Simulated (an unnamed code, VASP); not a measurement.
# Cross-check of Li24O12F between VASP and the unnamed code

One calculation is typed for both programs; each brings its own data sets and cutoff. How far apart do they land? The structure shown is the end of the VASP relaxation below.

Main program and level: unnamed code; plane waves, with VASP 6.6.1 beside it; single point at PBEsol.

### 1. The starting structure

The cell holds 37 atoms: 12 O, 24 Li and 1 F. Cell: a = 6.500 Å, b = 6.500 Å, c = 7.953 Å, α = 90.0°, β = 90.0°, γ = 120.0°. It derives from Li2O. Nearest the centre at fractional (0.000, 0.000, 0.500): F37 at 0.00 Å, Li13 at 1.93 Å, Li25 at 1.93 Å, Li19 at 1.94 Å, Li33 at 1.94 Å, Li20 at 1.94 Å, Li24 at 1.94 Å, Li29 at 1.94 Å. The cell carries charge −1.

### 2. VASP: relaxation, PBEsol

This run makes the geometry at which the two programs are then compared.

Lines of VASP's logs that name or quote its potential files are left out.

INCAR

```
SYSTEM = Li24O12F
PREC = Normal
ENCUT = 400
EDIFF = 1E-05
NELM = 120
ISMEAR = 0
SIGMA = 0.05
LREAL = Auto
ALGO = Fast
GGA = PS
NELECT = 104
LORBIT = 11
LWAVE = True
LCHARG = .FALSE.
KPAR = 4
IBRION = 2
NSW = 50
ISIF = 2
EDIFFG = -0.03
POTIM = 0.4
MAXMIX = 40
ISYM = 0
```

POSCAR

```
Li24O12F
1.0
    6.5004625476      0.0000000000      0.0000000000
   -3.2502312738      5.6295657024      0.0000000000
    0.0000000000      0.0000000000      7.9533998856
O Li F
12 24 1
Direct
    0.0000000000      0.0000000000      0.0000000000
    0.0000000000      0.5000000000      0.0000000000
    0.5000000000      0.0000000000      0.0000000000
    0.5000000000      0.5000000000      0.0000000000
    0.3295004800      0.1657985200      0.3315147900
    0.3333333300      0.6666666700      0.3333333300
    0.1623728300      0.3319627500      0.6666973800
    0.1688427800      0.8402294100      0.6704640000
    0.8157878800      0.1566001000      0.3326741000
    0.8319541500      0.6678051700      0.3341530700
    0.6666666700      0.3333333300      0.6666666700
    0.6778173200      0.8367796200      0.6691677200
    0.9932365300      0.9912173900      0.7504360900
    0.0000000000      0.5000000000      0.7498044200
    0.5000000000      0.0000000000      0.7498044200
    0.5000000000      0.5000000000      0.7498044200
    0.3333333300      0.1666666700      0.0831377500
    0.3333333300      0.6666666700      0.0831377500
    0.1678682600      0.3276217700      0.4199204300
    0.1632467800      0.8266787400      0.4152870700
    0.8333333300      0.1666666700      0.0831377500
    0.8333333300      0.6666666700      0.0831377500
    0.6666666700      0.3333333300      0.4164710900
    0.6711037600      0.8398594900      0.4153488200
    0.9982624000      0.0040087100      0.2511515700
    0.0000000000      0.5000000000      0.2501955800
    0.5000000000      0.0000000000      0.2501955800
    0.5000000000      0.5000000000      0.2501955800
    0.3392233100      0.1702891400      0.5811139300
    0.3333333300      0.6666666700      0.5835289100
    0.1666666700      0.3333333300      0.9168622500
    0.1666666700      0.8333333300      0.9168622500
    0.8327813600      0.1668425200      0.5781525400
    0.8331339500      0.6631959900      0.5867820300
    0.6666666700      0.3333333300      0.9168622500
    0.6666666700      0.8333333300      0.9168622500
    0.0077954300      0.9994069200      0.4974027500
```

KPOINTS

```
Automatic mesh
0
Gamma
2 2 2
0 0 0
```

PAW data sets: O, Li and F (PBE family, release 64).

On the command line:

```console
> mpirun -np 4 vasp_std
```

Numbers of over 12 decimals in the logs are rounded to 6 here.

Output:

```text
[banner, memory and clock lines left out]
running    4 mpi-ranks, on    1 nodes
[...]
|                                                                             |
|               ----> ADVICE to this user running VASP <----                  |
|                                                                             |
|     You enforced a specific xc type in the INCAR file but a different       |
|     [... a line on the potential file left out ...]
|     I HOPE YOU KNOW WHAT YOU ARE DOING!                                     |
|                                                                             |

 LDA part: xc-table for (Slater+PW92), standard interpolation
 POSCAR, INCAR and KPOINTS ok, starting setup
[...]
entering main loop
       N       E                     dE             d eps       ncg     rms          rms(c)
DAV:   1     0.470584172841E+03    0.47058E+03   -0.43217E+04  1136   0.106E+03
DAV:   2    -0.153441536679E+03   -0.62403E+03   -0.60477E+03  1462   0.252E+02
[...]
RMM:   9    -0.176529123550E+03    0.24934E-01   -0.87929E-02  1136   0.989E-01    0.922E-01
[...]
RMM:  14    -0.176522931824E+03    0.19422E-03   -0.60636E-03  1136   0.236E-01    0.269E-02
RMM:  15    -0.176522952533E+03   -0.20708E-04   -0.29601E-04  1133   0.542E-02    0.259E-02
RMM:  16    -0.176522954221E+03   -0.16879E-05   -0.56952E-05   933   0.183E-02
   1 F= -.17652295E+03 E0= -.17652295E+03  d E =-.176523E+03
[... from here on, the cycles between the ionic steps are left out ...]
   2 F= -.17785095E+03 E0= -.17785095E+03  d E =-.132799E+01
   3 F= -.17799179E+03 E0= -.17799179E+03  d E =-.146884E+01
   4 F= -.17802465E+03 E0= -.17802465E+03  d E =-.328572E-01
   5 F= -.17803977E+03 E0= -.17803977E+03  d E =-.479821E-01
   6 F= -.17804752E+03 E0= -.17804752E+03  d E =-.774305E-02
   7 F= -.17805068E+03 E0= -.17805068E+03  d E =-.109048E-01
   8 F= -.17805268E+03 E0= -.17805268E+03  d E =-.200357E-02
   9 F= -.17805336E+03 E0= -.17805336E+03  d E =-.267832E-02
  10 F= -.17805394E+03 E0= -.17805394E+03  d E =-.579958E-03
 trial-energy change:   -0.000580  1 .order   -0.000582   -0.000832   -0.000331
 step:   3.3778(harm=  3.3778)  dis= 0.00481  next Energy=  -178.054047 (dE=-0.691E-03)
 reached required accuracy - stopping structural energy minimisation
 writing wavefunctions
```

Parts of OUTCAR (step 2):

```text
  Total        3.7079391      3.6147490      4.2512067     -0.0426513     -0.0045715      0.0038051
  in kB       20.4113251     19.8983362     23.4018843     -0.2347852     -0.0251650      0.0209464
  external PRESSURE =      21.2371819 kB  Pullay stress =       0.0000000 kB

 POSITION                                       TOTAL-FORCE (eV/Angst)
 -----------------------------------------------------------------------------------
      3.24964      5.62843      7.95280        -0.001286     -0.001337      0.005415
      4.87415      2.81189      0.00067         0.001250      0.004576     -0.001424
     -0.00152      5.62829      0.00090         0.004574     -0.002200     -0.004297
      1.62384      2.81423      7.95325         0.003737     -0.002643     -0.004084
      1.71338      0.98941      2.54574         0.004966     -0.002894     -0.004426
     -0.00129      3.75021      2.65472        -0.001465      0.000697      0.000979
      0.00147      1.98002      5.40606        -0.002962     -0.004699      0.003288
     -1.53279      4.63801      5.40778        -0.008963      0.003320      0.004355
      4.78364      0.98631      2.54829         0.005950      0.002808     -0.009898
      3.24915      3.64512      2.54716         0.004790      0.008331     -0.006063
      3.25177      1.87531      5.29850        -0.006442     -0.001419      0.001433
      1.53526      4.63773      5.40664         0.004642     -0.000064      0.006653
      0.00070      0.00011      5.90677        -0.004946     -0.008741      0.004444
     -1.60789      2.82272      5.98205        -0.006400     -0.002163      0.001591
[...]
-----------------------------------------------------------------------------------
    total drift:                               -0.003668      0.003436     -0.003423

  FREE ENERGIE OF THE ION-ELECTRON SYSTEM (eV)
  ---------------------------------------------------
  free  energy   TOTEN  =      -178.0539356038 eV

  energy  without entropy=     -178.0539356038  energy(sigma->0) =     -178.05393560

 reached required accuracy - stopping structural energy minimisation

[... 3 further parts left out ...]
[key lines of the parts left out:]
E-fermi :   1.6609
```

The cell is charged against a uniform background.

### 3. The unnamed code: single point, PBEsol

The unnamed code runs on its default PAW (the set named soft_2) files.

The same cell, functional, mesh and smearing now go to the unnamed code, which takes its cutoff from its data sets.

input.yaml

```yaml
crystal:
  lattice:
    - [6.50046255, 0.0, 0.0]
    - [-3.25023127, 5.6295657, 0.0]
    - [0.0, 0.0, 7.95339989]
  atoms:
    - { symbol: O, position: [0.99980867, 0.99979915, 0.99992424] }
    - { symbol: O, position: [0.99955882, 0.49948677, 8.364e-05] }
    - { symbol: O, position: [0.49965318, 0.99977376, 0.00011299] }
    - { symbol: O, position: [0.49975446, 0.49990218, 0.99998167] }
    - { symbol: O, position: [0.35145433, 0.17575309, 0.32008192] }
    - { symbol: O, position: [0.33288352, 0.66616317, 0.33378461] }
    - { symbol: O, position: [0.17608619, 0.35171865, 0.67971705] }
    - { symbol: O, position: [0.1761366, 0.82386701, 0.67993321] }
    - { symbol: O, position: [0.82349375, 0.17520158, 0.32040205] }
    - { symbol: O, position: [0.8235816, 0.64749497, 0.32026084] }
    - { symbol: O, position: [0.66679616, 0.33311845, 0.66619302] }
    - { symbol: O, position: [0.64808562, 0.8238174, 0.6797892] }
    - { symbol: Li, position: [0.00011795, 1.921e-05, 0.74267262] }
    - { symbol: Li, position: [0.00335385, 0.5014092, 0.75213785] }
    - { symbol: Li, position: [0.49875687, 0.99680223, 0.7524555] }
    - { symbol: Li, position: [0.49835602, 0.50139785, 0.75201242] }
    - { symbol: Li, position: [0.33496959, 0.16780924, 0.08202358] }
    - { symbol: Li, position: [0.33247486, 0.66594691, 0.0841165] }
    - { symbol: Li, position: [0.16308426, 0.32450536, 0.41904111] }
    - { symbol: Li, position: [0.16113863, 0.83697131, 0.41820541] }
    - { symbol: Li, position: [0.83140606, 0.166759, 0.08225655] }
    - { symbol: Li, position: [0.83261869, 0.6646887, 0.08242402] }
    - { symbol: Li, position: [0.66589893, 0.33272261, 0.41093168] }
    - { symbol: Li, position: [0.67561758, 0.83736612, 0.41852407] }
    - { symbol: Li, position: [0.00018447, 0.00045745, 0.2569146] }
    - { symbol: Li, position: [0.99649381, 0.49753454, 0.24808493] }
    - { symbol: Li, position: [0.50083599, 0.00225749, 0.24798521] }
    - { symbol: Li, position: [0.50118239, 0.49846943, 0.24763437] }
    - { symbol: Li, position: [0.32450002, 0.16098261, 0.58175208] }
    - { symbol: Li, position: [0.33345708, 0.66685533, 0.58884501] }
    - { symbol: Li, position: [0.16675089, 0.33442462, 0.91779124] }
    - { symbol: Li, position: [0.16749744, 0.83247019, 0.91791485] }
    - { symbol: Li, position: [0.83782375, 0.16223955, 0.58116558] }
    - { symbol: Li, position: [0.83742692, 0.67496011, 0.5815134] }
    - { symbol: Li, position: [0.66665275, 0.33354486, 0.91563728] }
    - { symbol: Li, position: [0.66508434, 0.83215235, 0.91785112] }
    - { symbol: F, position: [0.99995119, 0.99945377, 0.50011085] }
total_charge: -1
hamiltonian:
  xc: pbesol
  pseudopotentials: { kind: paw }
kpoints:
  mp_grid: { grid: [2, 2, 2] }
scf:
  occupations: { method: gaussian, width: 0.05 }
  n_extra_bands: 13
output:
  forces: true
  eigenvalues: true
  write_density: true
  write_potential: true
  elf: true
  volumetric_format: npy
```

On the command line:

```console
> dft run input.yaml --threads 4 --pin off --max-ram 18432MiB --backend cpu --events-out ev --progress --plain --runs-dir out
```

Output:

```text
scf.n_extra_bands = 13 over 76 filled bands (N_el = 152.0): the run solves 89 bands
Engine: dft, aarch64-unknown-linux-gnu
Pseudopotentials: kind: paw
Pseudopotential: O, paw, valence charge 6, recommended cutoff 420 eV (normal), O.paw
Pseudopotential: Li, paw, valence charge 3, recommended cutoff 420 eV (normal), Li.paw
Pseudopotential: F, paw, valence charge 7, recommended cutoff 420 eV (normal), F.paw
Functional definition: PBEsol
  exchange = pbesol_x
  correlation = pbesol_c
Crystal: 37 atoms, lattice volume = 291.053 Å³
Basis set: ecut = 420 eV, 5619 PW (Γ), exchange–correlation on 90×90×108 points (8 copies of the dense FFT grid, shifted against one another)
Bands: 89, of which v1, the nominal top of the filled ones, is band 76 counted from 1 (75 counted from 0)
Symmetry: 1 space group operations
Space group: P1 (ITA 1), of the structure as read, at distance tolerance 6.6e-5 Å
k-points: 8
Non-local potential: O, projectors of the file, l = 0: 2, l = 1: 2, l = 2: 1
Non-local potential: Li, projectors of the file, l = 0: 3, l = 1: 2, l = 2: 1
Non-local potential: F, projectors of the file, l = 0: 2, l = 1: 2, l = 2: 1
PAW form: soft (Blöchl's): semilocal exchange-correlation on the pseudo side does not see the compensation charge
PAW frozen core: O, regenerated for the run's functional, and the local potential with it (the file was generated under x = pbe(κ = 0.804, μ = 0.219515), c = pbe(β = 0.066725))
PAW frozen core: F, regenerated for the run's functional, and the local potential with it (the file was generated under x = pbe(κ = 0.804, μ = 0.219515), c = pbe(β = 0.066725))
PAW one-centre angular grid: O, 110 points (default); XC on 64 Gauss nodes
PAW one-centre angular grid: Li, 110 points (default); XC on 64 Gauss nodes
PAW one-centre angular grid: F, 110 points (default); XC on 64 Gauss nodes
Initial density: superposition of atomic densities (neutral atoms scaled as one to the charged cell's electrons: chi_scale 0, normalization atom), corrected by the library's trained network
Initial wavefunctions: pseudopotential atomic-orbital guess
Functional: x = pbesol(κ = 0.804, μ = 0.123457), c = pbesol(β = 0.046)
SCF iter   1: F=—  HF=-12433.872912 eV  |F-HF|=—  |Δ(HF+E_count)|=         —  Δρ=2.69e-2  dr2=1.61e0  ethr=1.77e-3  ⟨swp⟩=9.2  Hψ=3365  notcnv=0  defer=2
preconditioner: auto → Resta (q_TF=auto, 2.448 Å⁻¹)  ε∞=4.3  [insulator: Δε(μ)=4.196 eV  Ē_g=12.270 eV  σ=0.050 eV  W_gap=1.00  n_scr=72 (ndim 8)  ℏωp=22.2 eV  f_vac=0.000  D(μ)=0.00/eV (n_scr^D=0)  ε∞_Penn≈4.3]
SCF iter   2: F=—  HF=-12433.446092 eV  |F-HF|=—  |Δ(HF+E_count)|=   4.27e-1  Δρ=5.93e-3  dr2=4.65e-2  ethr=1.06e-3  ⟨swp⟩=2.1  Hψ=1206  notcnv=0  defer=48
SCF iter   3: F=—  HF=-12433.437630 eV  |F-HF|=—  |Δ(HF+E_count)|=   8.46e-3  Δρ=2.84e-3  dr2=1.53e-2  ethr=3.06e-5  ⟨swp⟩=2.0  Hψ=1099  notcnv=0  defer=48
SCF iter   4: F=—  HF=-12433.437444 eV  |F-HF|=—  |Δ(HF+E_count)|=   1.85e-4  Δρ=1.27e-3  dr2=3.30e-3  ethr=1.01e-5  ⟨swp⟩=2.6  Hψ=1164  notcnv=0  defer=48
SCF iter   5: F=—  HF=-12433.436946 eV  |F-HF|=—  |Δ(HF+E_count)|=   4.99e-4  Δρ=2.50e-4  dr2=2.30e-4  ethr=2.17e-6  ⟨swp⟩=2.0  Hψ=1080  notcnv=0  defer=48
SCF iter   6: F=—  HF=-12433.436996 eV  |F-HF|=—  |Δ(HF+E_count)|=   5.02e-5  Δρ=1.10e-4  dr2=3.16e-5  ethr=1.51e-7  ⟨swp⟩=2.0  Hψ=1023  notcnv=0  defer=48
SCF iter   7: F=—  HF=-12433.436831 eV  |F-HF|=—  |Δ(HF+E_count)|=   1.65e-4  Δρ=4.89e-5  dr2=5.14e-6  ethr=2.08e-8  ⟨swp⟩=2.0  Hψ=1279  notcnv=0  defer=48
SCF iter   8: F=—  HF=-12433.436832 eV  |F-HF|=—  |Δ(HF+E_count)|=   1.45e-6  Δρ=1.00e-5  dr2=2.75e-7  ethr=3.38e-9  ⟨swp⟩=2.0  Hψ=1080  notcnv=0  defer=48
SCF iter   9: F=-12433.436832 eV  HF=-12433.436832 eV  |F-HF|=2.79e-8  |Δ(HF+E_count)|=   1.25e-7  Δρ=3.84e-6  dr2=3.73e-8  ethr=6.58e-11  ⟨swp⟩=14.5  Hψ=4396  notcnv=0
SCF 1 converged in 9 iterations: F = -12433.436832 eV  dr2 = 3.73e-8
  greatest PAW one-centre occupation: 1.000 electrons in one spin orbital (limit 2), on the Li atom at site 22 (counted from 0), in its partial waves of l = 0
SCF converged after 9 iterations
Free energy (F): -12433.436832 eV
Harris-Foulkes:  -12433.436832 eV  (|F-HF|=2.79e-8)
Internal energy: -12433.436832 eV  (E = F + TS)
E sigma→0 (E₀):  -12433.436832 eV
Fermi energy:    5.705764 eV
--- Per-component energies (eV) ---
  E_band       = -2053.293840
  E_kinetic    = 2894.412806
  E_local      = -7388.264838  (includes V_loc(G=0)·N_el)
  E_nonlocal   = -134.826110
  E_hartree    = 2477.682306
  E_xc         = -1244.282093
  E_vxc        = -1602.784045  (∫ρ·V_xc dr)
  E_paw        = -2495.312592  (= ΣΔE_a)
  E_vpaw       = -777.228747  (= ΣTr[D̂ρ^β])
  E_aug_tail   = 0.032075  (compensation charges beyond the density's cutoff)
  E_ewald      = -6543.344283
  E_core_change = 0.465898  (= ΣΔE_core)
  E_smearing   = -0.000000  (= −TS)
  E_closure    = 0.000000  (closes the sum)
  E_deformation_potential = -17.910535  (in the stress; not in F)
  Σ components = -12433.436832   (vs F -12433.436832, Δ=0.00e0)
--- Forces (eV/Å), atoms counted from 1 ---
  atom   1  O     -0.00090858    -0.00042363     0.00584747
  atom   2  O      0.00195060     0.00452730    -0.00207076
  atom   3  O      0.00387360    -0.00235541    -0.00415540
  atom   4  O      0.00294638    -0.00295832    -0.00257346
  atom   5  O      0.03858773     0.01472609    -0.02887949
  atom   6  O     -0.00064498     0.00226857    -0.01329387
  atom   7  O     -0.00516688     0.03339076     0.02723271
  atom   8  O      0.02691346    -0.01620551     0.02644024
  atom   9  O     -0.03012137     0.02146752    -0.03358852
  atom  10  O      0.00576170    -0.02795481    -0.02914929
  atom  11  O     -0.00635749    -0.00209944     0.01492923
  atom  12  O     -0.03111097    -0.01679945     0.02960379
  atom  13  Li    -0.00551910    -0.00840061     0.00776809
  atom  14  Li     0.00931283     0.00849840     0.00219275
  atom  15  Li     0.00119576    -0.02221341    -0.00003041
  atom  16  Li    -0.02093581     0.00411437     0.00637628
  atom  17  Li     0.01588430    -0.00571901     0.01295721
  atom  18  Li     0.00890126     0.00989182     0.00060250
  atom  19  Li    -0.00733269    -0.01058542    -0.00573287
  atom  20  Li     0.00609414     0.00473086    -0.00013233
  atom  21  Li    -0.00061142     0.01173945     0.00920077
  atom  22  Li    -0.00753645    -0.00756187     0.00537162
  atom  23  Li     0.00608321     0.00504902    -0.01256868
  atom  24  Li    -0.00027465     0.00498957    -0.00363443
[...]
atom  30  Li     0.00020413    -0.00310839     0.01511734
  atom  31  Li     0.00944969     0.01286717    -0.00972008
  atom  32  Li     0.00346987    -0.00568292    -0.01229798
  atom  33  Li    -0.00031256    -0.00651453     0.00454048
  atom  34  Li     0.00185289     0.00361910     0.00797792
  atom  35  Li     0.00140908    -0.00577644     0.00082542
  atom  36  Li    -0.01312693    -0.00791498    -0.00794317
  atom  37  F     -0.00155150     0.00503793    -0.00623377
  max |Σ_I F_I| component: 3.04e-6 eV/Å
--- Band table (eV; the first three rows and the last of 8) ---
  k-point 0: bands = [... 72 lower, 3.0397, 3.2981, 3.4304, 3.4340, 7.9776, 7.9786, 8.1509, 9.5788, ... 9 higher]
  k-point 1: bands = [... 72 lower, 3.0853, 3.0869, 3.3402, 3.3435, 8.9378, 8.9635, 8.9659, 8.9688, ... 9 higher]
  k-point 2: bands = [... 72 lower, 2.9993, 3.0526, 3.3315, 3.3638, 9.4010, 9.4694, 9.6229, 9.6645, ... 9 higher]
  k-point 7: bands = [... 72 lower, 2.9490, 3.0428, 3.2831, 3.3442, 9.1019, 9.4508, 10.0549, 10.0593, ... 9 higher]
```

Run time: 6.1 s. Hardware: 4 threads of Arm Neoverse V1, shared host; peak memory 0.97 GiB.

Reading the cycles: dr2 is the Hartree energy of the density residual (eV), the measure of convergence; HF is the Harris–Foulkes estimate of the energy, which meets the free energy F at convergence.

### 4. Side by side

Known differences besides the PAW data sets themselves: the data sets hold 152 valence electrons in the unnamed code (default PAW (the set named soft_2) files) and 104 in VASP; the cutoff is 420 eV in the unnamed code and 400 eV in VASP (PREC = Normal, projectors in real space); the unnamed code makes its cores anew for this functional, VASP keeps those of its PBE data sets; VASP leaves aspherical gradient terms in its spheres out (LASPH is not set), the unnamed code keeps them. Total energies have different zeros and are not compared.

The two programs side by side:

| quantity | unnamed code | VASP | difference |
| --- | --- | --- | --- |
| gap on the k mesh (eV) | 4.544 | 4.556 | -0.013 |

At this near-relaxed geometry the largest component of a force difference is 38 meV/Å.

### 5. What moves the difference

The difference is large enough to ask for its cause, so further runs change the set-up of one program at a time, as the table lists.

| run | r.m.s. force difference (meV/Å) |
| --- | --- |
| as above | 12 |
| cores kept as stored, as VASP does, whose cores stay as stored | 12 |
| unnamed code's larger PAW set (cutoff 1300 eV) | 13 |
| norm-conserving potentials (cutoff 1143 eV) | 11 |

Wall times of the further runs, in the table's order: the unnamed code 4.5 s, the unnamed code 33 s and the unnamed code 20 s, on 4 threads of Arm Neoverse V1, shared host.

### 6. Results

```json
{
 "r.m.s. force difference (single point, PBEsol)": "12 meV/Å"
}
```

In words: The r.m.s. force difference is 12 meV/Å (single point, PBEsol), at about the 12 meV/Å picked in this series as the mark of a large difference. For single point, PBEsol: no further run halves the r.m.s. force difference; only the unnamed code's side was varied, and the unnamed code's runs with other potentials lie closer to each other than to VASP, which for this quantity points to VASP's side; this was not tested here. How closely two codes agree says nothing of how well the functional describes the real material.

[Lines on the potential files, build, host, timing and source positions are cut from VASP's logs without a mark.]

[Logs are printed without paths, hosts, clocks, repeated set-up lines and the standing remarks that a program may print on its own settings, such as how far it seeks lower states.]

[Hosts, paths, dates, database ids (printed as entryN), source tags and the programs' standing remarks are cut or masked in the printed files.]
